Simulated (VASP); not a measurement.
# ZrPbO3 (Pmmm) in VASP: a series of runs

Runs on ZrPbO3. Level: PBEsol. Tasks: single point.

All numbers are computed with VASP 6.6.1; they aren't measurements. Logs are shortened: lines on timing, memory, paths and dates and some standing lists are left out, and cuts for length are marked.

### Step 1. The cell of the first run

It takes space group Pmmm (No. 47, orthorhombic). The conventional cell has a = 3.924 Å, b = 4.141 Å, c = 4.359 Å, α = 90.00°, β = 90.00°, γ = 90.00°. Within 2.6 Å of Zr (site symmetry mmm) lie 6 O at 1.96 to 2.18 Å. Pb (site symmetry mmm) has 12 O at 2.85 to 3.01 Å and 8 Zr at 3.59 Å and 6 Pb at 3.92 to 4.36 Å within 4.4 Å. O (site symmetry mmm) has 2 Zr at 2.18 Å and 4 Pb at 2.85 Å and 8 O at 2.93 to 3.01 Å within 3.1 Å. O (site symmetry mmm) has 2 Zr at 2.07 Å within 2.7 Å. O (site symmetry mmm) has 2 Zr at 1.96 Å within 2.6 Å.

### Step 2. Single point, PBEsol (strain +0.0525 x Voigt [1, -1, 0, 0, 0, 0])

INCAR reads:

```
  PREC = Accurate
  ENCUT = 520
  EDIFF = 1E-6
  ISMEAR = 0
  SIGMA = 0.05
  LREAL = F
  LASPH = T
  NELM = 80
  ALGO = Normal
  ISIF = 2
  LWAVE = F
  LCHARG = F
  GGA = PS
  NBANDS = 30
```

KPOINTS reads:

```
regular mesh
0
Gamma
  8 8 8
```

POSCAR reads:

```
ZrPbO3
1.0
    4.3587047004      0.0000000000      0.0000000000
    0.0000000000      3.9238695522      0.0000000000
    0.0000000000      0.0000000000      4.1412871263
Zr Pb O
1 1 3
Direct
    0.0000000000      0.0000000000      0.0000000000
    0.5000000000      0.5000000000      0.5000000000
    0.5000000000      0.0000000000      0.0000000000
    0.0000000000      0.0000000000      0.5000000000
    0.0000000000      0.5000000000      0.0000000000
```

Potentials or basis: VASP PAW PBE potentials, release 64 (Zr_sv, Pb_d, O).

Run with:

```console
> cat potpaw_PBE.64/Zr_sv/POTCAR potpaw_PBE.64/Pb_d/POTCAR potpaw_PBE.64/O/POTCAR > POTCAR
> mpirun -np 1 vasp_std > vasp.out
```

OUTCAR:

```text
PREC = Accurate
   ENCUT = 520
   EDIFF = 1E-6
   ISMEAR = 0
   LREAL = F
   LASPH = T
   NELM = 80
   ISIF = 2
   GGA = PS

 ion  position               nearest neighbor table
   1  0.000  0.000  0.000-   5 1.96   5 1.96   4 2.07   4 2.07   3 2.18   3 2.18   2 3.59   2 3.59
                             2 3.59   2 3.59   2 3.59   2 3.59   2 3.59   2 3.59
   2  0.500  0.500  0.500-   3 2.85   3 2.85   3 2.85   3 2.85   4 2.93   4 2.93   4 2.93   4 2.93
                             5 3.01   5 3.01   5 3.01   5 3.01   1 3.59   1 3.59   1 3.59   1 3.59
   3  0.500  0.000  0.000-   1 2.18   1 2.18   2 2.85   2 2.85   2 2.85   2 2.85
   4  0.000  0.000  0.500-   1 2.07   1 2.07   2 2.93   2 2.93   2 2.93   2 2.93
   5  0.000  0.500  0.000-   1 1.96   1 1.96   2 3.01   2 3.01   2 3.01   2 3.01

  LATTYP: Found a simple orthorhombic cell.
 ALAT       =     3.9238695522
 B/A-ratio  =     1.0554089710
 C/A-ratio  =     1.1108179419

  Lattice vectors:

 A1 = (   0.0000000000,   3.9238695522,   0.0000000000)
 A2 = (   0.0000000000,   0.0000000000,   4.1412871263)
 A3 = (   4.3587047004,   0.0000000000,   0.0000000000)

Analysis of symmetry for initial positions (statically):
=====================================================================
 Subroutine PRICEL returns:
 Original cell was already a primitive cell.

 Routine SETGRP: Setting up the symmetry group for a
 simple orthorhombic supercell.

 Subroutine GETGRP returns: Found  8 space group operations
 (whereof  8 operations were pure point group operations)
 out of a pool of  8 trial point group operations.

The static configuration has the point symmetry D_2h.

Analysis of symmetry for dynamics (positions and initial velocities):
=====================================================================
 Subroutine PRICEL returns:
 Original cell was already a primitive cell.

 Routine SETGRP: Setting up the symmetry group for a
 simple orthorhombic supercell.

 Subroutine GETGRP returns: Found  8 space group operations
 (whereof  8 operations were pure point group operations)
 out of a pool of  8 trial point group operations.

The dynamic configuration has the point symmetry D_2h.

 Subroutine INISYM returns: Found  8 space group operations
 (whereof  8 operations are pure point group operations),
 and found     1 'primitive' translations

----------------------------------------------------------------------------------------

                                     Primitive cell

  volume of cell :      70.8284

  direct lattice vectors                    reciprocal lattice vectors
     4.358704700  0.000000000  0.000000000     0.229425958  0.000000000  0.000000000
     0.000000000  3.923869552  0.000000000     0.000000000  0.254850470  0.000000000
     0.000000000  0.000000000  4.141287126     0.000000000  0.000000000  0.241470820

  length of vectors
     4.358704700  3.923869552  4.141287126     0.229425958  0.254850470  0.241470820

  position of ions in fractional coordinates (direct lattice)
     0.000000000  0.000000000  0.000000000
     0.500000000  0.500000000  0.500000000
     0.500000000  0.000000000  0.000000000
     0.000000000  0.000000000  0.500000000
     0.000000000  0.500000000  0.000000000

  ion indices of the primitive-cell ions
   primitive index   ion index
                 1           1
                 2           2
                 3           3
                 4           4
                 5           5

----------------------------------------------------------------------------------------

 KPOINTS: regular mesh

Automatic generation of k-mesh.
 Grid dimensions read from file:
 generate k-points for:    8    8    8

 Generating k-lattice:

  Cartesian coordinates                     Fractional coordinates (reciprocal lattice)
     0.028678245  0.000000000  0.000000000     0.125000000  0.000000000  0.000000000
     0.000000000  0.031856309  0.000000000     0.000000000  0.125000000  0.000000000
     0.000000000  0.000000000  0.030183853     0.000000000  0.000000000  0.125000000

  Length of vectors
     0.028678245  0.031856309  0.030183853

  Shift w.r.t. Gamma in fractional coordinates (k-lattice)
     0.000000000  0.000000000  0.000000000

 Subroutine IBZKPT returns following result:
 ===========================================

 Found    125 irreducible k-points:

 Following reciprocal coordinates:
            Coordinates               Weight
  0.000000  0.000000  0.000000      1.000000
  0.125000  0.000000  0.000000      2.000000
  0.250000  0.000000  0.000000      2.000000
  0.375000  0.000000  0.000000      2.000000
  0.500000  0.000000  0.000000      1.000000
  0.000000  0.125000  0.000000      2.000000
[... 16 lines left out ...]
  0.250000  0.500000  0.000000      2.000000
  0.375000  0.500000  0.000000      2.000000
 [... further k-points ...]
   k-points           NKPTS =    125   k-points in BZ     NKDIM =    125   number of bands    NBANDS=     30
   number of dos      NEDOS =    301   number of ions     NIONS =      5
   total plane-waves  NPLWV =  30720
   dimension x,y,z NGX =    32 NGY =   30 NGZ =   32
   dimension x,y,z NGXF=    64 NGYF=   60 NGZF=   64
   ions per type =               1   1   3
   NGX,Y,Z   is equivalent  to a cutoff of  12.21, 12.71, 12.85 a.u.
   NGXF,Y,Z  is equivalent  to a cutoff of  24.41, 25.42, 25.69 a.u.
 SYSTEM =  unknown system
   PREC   = accura    normal or accurate (medium, high low for compatibility)
   ISTART =      0    job   : 0-new  1-cont  2-samecut
   ICHARG =      2    charge: 1-file 2-atom 10-const
   ISPIN  =      1    spin polarized calculation?
   LNONCOLLINEAR =      F non collinear calculations
   LSORBIT =      F    spin-orbit coupling
   LASPH  =      T    aspherical Exc in radial PAW
   ENCUT  =  520.0 eV  38.22 Ry    6.18 a.u.   8.10  7.30  7.70*2*pi/ulx,y,z
   NELM   =     80;   NELMIN=  2; NELMDL= -5     # of ELM steps
   EDIFF  = 0.1E-05   stopping-criterion for ELM
   LREAL  =      F    real-space projection
   EDIFFG = 0.1E-04   stopping-criterion for IOM
   NSW    =      0    number of steps for IOM
   IBRION =     -1    ionic relax: 0-MD 1-quasi-New 2-CG
   NFREE  =      0    steps in history (QN), initial steepest desc. (CG)
   ISIF   =      2    stress and relaxation
   ISYM   =      2    0-nonsym 1-usesym 2-fastsym
   POTIM  = 0.5000    time-step for ionic-motion
   TEBEG  =    0.0;   TEEND  =   0.0 temperature during run
   PSTRESS=    0.0 pullay stress
   NELECT =      44.0000    total number of electrons
   NUPDOWN=      -1.0000    fix difference up-down
   EMIN   =  10.00;   EMAX   =-10.00  energy-range for DOS
   EFERMI =   0.00;   METHOD = LEGACY
   ISMEAR =     0;   SIGMA  =   0.05  broadening in eV -4-tet -1-fermi 0-gaus
   EFERMI_NEDOS =   21; number of points for ismear=-14 and -15
   IALGO  =     38    algorithm
   IMIX   =      4    mixing-type and parameters
     AMIX     =   0.40;   BMIX     =  1.00
     AMIX_MAG =   1.60;   BMIX_MAG =  1.00
  volume/ion in A,a.u.               =      14.17        95.59
  Fermi-wavevector in a.u.,A,eV,Ry     =   1.396872  2.639705 26.548386  1.951251
  Thomas-Fermi vector in A             =   2.520184
   LORBIT       =      0    0 simple, 1 ext, 2 COOP (PROOUT), +10 PAW based schemes
   GGA     = PS    functional components
   LHFCALC =     F    Hartree Fock is set to
   AEXX    =    0.0000 exact exchange contribution
   IVDW    =     0    specifies the selected vdW correction
   LEPSILON=     F    determine dielectric tensor
   LRPA    =     F    only Hartree local field effects (RPA)
 non-spin polarized calculation
 Gauss-broadening in eV      SIGMA  =   0.05
  energy-cutoff  :      520.00
  volume of cell :       70.83
 maximum number of plane-waves:      1932
   NGX = 17   NGY = 15   NGZ = 15

 number of electron      44.0000001 magnetization

 Free energy of the ion-electron system (eV)
  ---------------------------------------------------
  ext. energy  EPLUGINS =         0.00000000
  ---------------------------------------------------
  free energy    TOTEN  =       -40.79446604 eV

  energy without entropy =      -40.79446604  energy(sigma->0) =      -40.79446604

 E-fermi :   5.8581     XC(G=0): -11.2887

 val. band max:        5.6079268335   @ k =   0.0000   0.5000   0.0000
 cond. band min:       7.4040507167   @ k =   0.0000   0.5000   0.0000
 fundamental gap:      1.7961238833
 Fermi energy:         5.8580556465

 k-point     1 :       0.0000    0.0000    0.0000
  band No.  band energies     occupation
      1     -41.2556      2.00000
      2     -19.6460      2.00000
      3     -19.4967      2.00000
      4     -19.4411      2.00000
      5     -11.4167      2.00000
      6     -10.9653      2.00000
[... 22 lines left out ...]
     29      12.4292      0.00000
     30      13.7305      0.00000

 k-point     2 :       0.1250    0.0000    0.0000
  band No.  band energies     occupation
      1     -41.2553      2.00000
      2     -19.6455      2.00000
      3     -19.4962      2.00000
      4     -19.4675      2.00000
      5     -11.3877      2.00000
      6     -10.9395      2.00000
[... 22 lines left out ...]
     29      12.8896      0.00000
     30      13.8222      0.00000

 k-point     3 :       0.2500    0.0000    0.0000
  band No.  band energies     occupation
      1     -41.2546      2.00000
      2     -19.6443      2.00000
      3     -19.5301      2.00000
      4     -19.4950      2.00000
      5     -11.3282      2.00000
      6     -10.8815      2.00000
[... 22 lines left out ...]
     29      13.5752      0.00000
     30      14.2831      0.00000

 k-point     4 :       0.3750    0.0000    0.0000
  band No.  band energies     occupation
      1     -41.2539      2.00000
      2     -19.6431      2.00000
      3     -19.5909      2.00000
      4     -19.4938      2.00000
      5     -11.2778      2.00000
      6     -10.8205      2.00000
[... 616 lines left out ...]
     29      13.0514      0.00000
     30      15.9229      0.00000

 k-point    23 :       0.2500    0.5000    0.0000
  band No.  band energies     occupation
      1     -41.2455      2.00000
      2     -20.1597      2.00000
      3     -19.5123      2.00000
      4     -19.4798      2.00000
      5     -10.9779      2.00000
      6     -10.2287      2.00000
[... 22 lines left out ...]
     29      13.7229      0.00000
     30      16.1809      0.00000

 k-point    24 :       0.3750    0.5000    0.0000
  band No.  band energies     occupation
      1     -41.2448      2.00000
      2     -20.1573      2.00000
      3     -19.5713      2.00000
      4     -19.4782      2.00000
      5     -11.0366      2.00000
      6     -10.2136      2.00000
[... 22 lines left out ...]
     29      14.0461      0.00000
     30      16.4750      0.00000

 [... further k-points ...]

------------------------ aborting loop because EDIFF is reached ----------------------------------------

  FORCE on cell =-STRESS in cart. coord.  units (eV):
  Direction    XX          YY          ZZ          XY          YZ          ZX
  --------------------------------------------------------------------------------------
  -------------------------------------------------------------------------------------
  Total       -3.9440607      7.7047561      0.2639018      0.0000000      0.0000000      0.0000000
  in kB      -89.2168380    174.2858498      5.9696044      0.0000000      0.0000000      0.0000000
  external PRESSURE =      30.3462054 kB  Pullay stress =       0.0000000 kB

 VOLUME and BASIS-vectors are now :
 -----------------------------------------------------------------------------
  energy-cutoff  :      520.00
  volume of cell :       70.83
      direct lattice vectors                 reciprocal lattice vectors
     4.358704700  0.000000000  0.000000000     0.229425958  0.000000000  0.000000000
     0.000000000  3.923869552  0.000000000     0.000000000  0.254850470  0.000000000
     0.000000000  0.000000000  4.141287126     0.000000000  0.000000000  0.241470820

 POSITION                                       TOTAL-FORCE (eV/Angst)
 -----------------------------------------------------------------------------------
      0.00000      0.00000      0.00000         0.000000      0.000000      0.000000
      2.17935      1.96193      2.07064         0.000000      0.000000      0.000000
      2.17935      0.00000      0.00000         0.000000      0.000000      0.000000
      0.00000      0.00000      2.07064         0.000000      0.000000      0.000000
      0.00000      1.96193      0.00000         0.000000      0.000000      0.000000
 -----------------------------------------------------------------------------------
    total drift:                                0.000000      0.000000     -0.000000

  FREE ENERGIE OF THE ION-ELECTRON SYSTEM (eV)
  ---------------------------------------------------
  free  energy   TOTEN  =       -40.7944660443 eV

  energy  without entropy=      -40.7944660443  energy(sigma->0) =      -40.79446604
```

Run time: 2.3 min. Hardware: 1 thread of Intel Xeon Platinum 8488C (Sapphire Rapids), shared host; peak memory 0.37 GiB.

What came out:

```
Free energy            : -40.7945 eV
Pressure               : 3.0 GPa
Band gap on the k mesh : 1.80 eV
```

Caveat: the cell differs from its parent crystal (strain +0.0525 x Voigt [1, -1, 0, 0, 0, 0]); the stress differs along the axes, from -9 to 17 GPa; the PAW data sets were made with another functional, which shifts forces and pressure a little; spin-orbit coupling is left out, which moves the levels of the heavy elements.

### Step 3. Single point, PBEsol (strain +0.0375 x Voigt [1, -1, 0, 0, 0, 0])

INCAR reads:

```
SYSTEM = ZrPbO3
  PREC = Accurate
  ENCUT = 520
  EDIFF = 1E-6
  ISMEAR = 0
  SIGMA = 0.05
  LREAL = .False.
  LASPH = .True.
  NELM = 100
  ALGO = Normal
  ISIF = 2
  LWAVE = .False.
  LCHARG = .True.
  GGA = PS
  LELF = .True.
  LVHAR = .True.
  NBANDS = 30
```

KPOINTS reads:

```
regular mesh
0
Gamma
  8 8 8
  0 0 0
```

POSCAR, as its differences from that of step 2:

```diff
@@ -2,4 +2,4 @@
 1.0
-    4.3587047004      0.0000000000      0.0000000000
-    0.0000000000      3.9238695522      0.0000000000
+    4.2965853935      0.0000000000      0.0000000000
+    0.0000000000      3.9859888591      0.0000000000
     0.0000000000      0.0000000000      4.1412871263
```

Potentials or basis: VASP PAW PBE potentials, release 64 (Zr_sv, Pb_d, O).

Run with:

```console
> cat potpaw_PBE.64/Zr_sv/POTCAR potpaw_PBE.64/Pb_d/POTCAR potpaw_PBE.64/O/POTCAR > POTCAR
> mpirun -np 1 vasp_std > vasp.out
```

Run time: 2.7 min. Hardware: 1 thread of Intel Xeon Platinum 8488C (Sapphire Rapids), shared host; peak memory 0.37 GiB.

Results (log left out):

```yaml
Free_energy: -40.9447 eV
Pressure: 1.6 GPa
Band_gap_on_the_k_mesh: 1.96 eV
```

Stress tensor (GPa, compression positive):
```
-6.90  0.00  0.00
 0.00 11.41  0.00
 0.00  0.00  0.41
```

Levels at points of the mesh, in eV from the valence-band top:
| k point | band 19 | band 20 | band 21 | band 22 | band 23 | band 24 | band 25 | band 26 |
| --- | --- | --- | --- | --- | --- | --- | --- | --- |
| (0.00, 0.00, 0.00) | -1.06 | -0.64 | -0.51 | -0.31 | 3.49 | 3.59 | 3.67 | 6.11 |
| (0.50, 0.00, 0.00) | -1.45 | -0.55 | -0.35 | -0.30 | 2.41 | 3.69 | 4.80 | 4.95 |
| (0.00, 0.50, 0.00) | -1.41 | -0.68 | -0.56 | 0.00 | 1.96 | 3.57 | 4.85 | 5.05 |
| (0.50, 0.50, 0.00) | -2.00 | -1.83 | -0.87 | -0.11 | 4.07 | 4.20 | 4.48 | 5.40 |
| (0.00, 0.00, 0.50) | -1.42 | -0.69 | -0.36 | -0.11 | 2.21 | 3.63 | 4.81 | 5.18 |
| (0.50, 0.00, 0.50) | -1.90 | -1.37 | -0.58 | -0.21 | 4.04 | 4.18 | 4.55 | 5.43 |
| (0.00, 0.50, 0.50) | -2.31 | -2.13 | -1.09 | -0.03 | 3.89 | 4.37 | 4.63 | 5.81 |
| (0.50, 0.50, 0.50) | -3.54 | -0.28 | -0.25 | -0.07 | 5.48 | 5.59 | 5.64 | 6.88 |

Caveat: the cell differs from its parent crystal (strain +0.0375 x Voigt [1, -1, 0, 0, 0, 0]); the stress differs along the axes, from -7 to 11 GPa; the PAW data sets were made with another functional, which shifts forces and pressure a little; spin-orbit coupling is left out, which moves the levels of the heavy elements. A k mesh can miss the band edges.
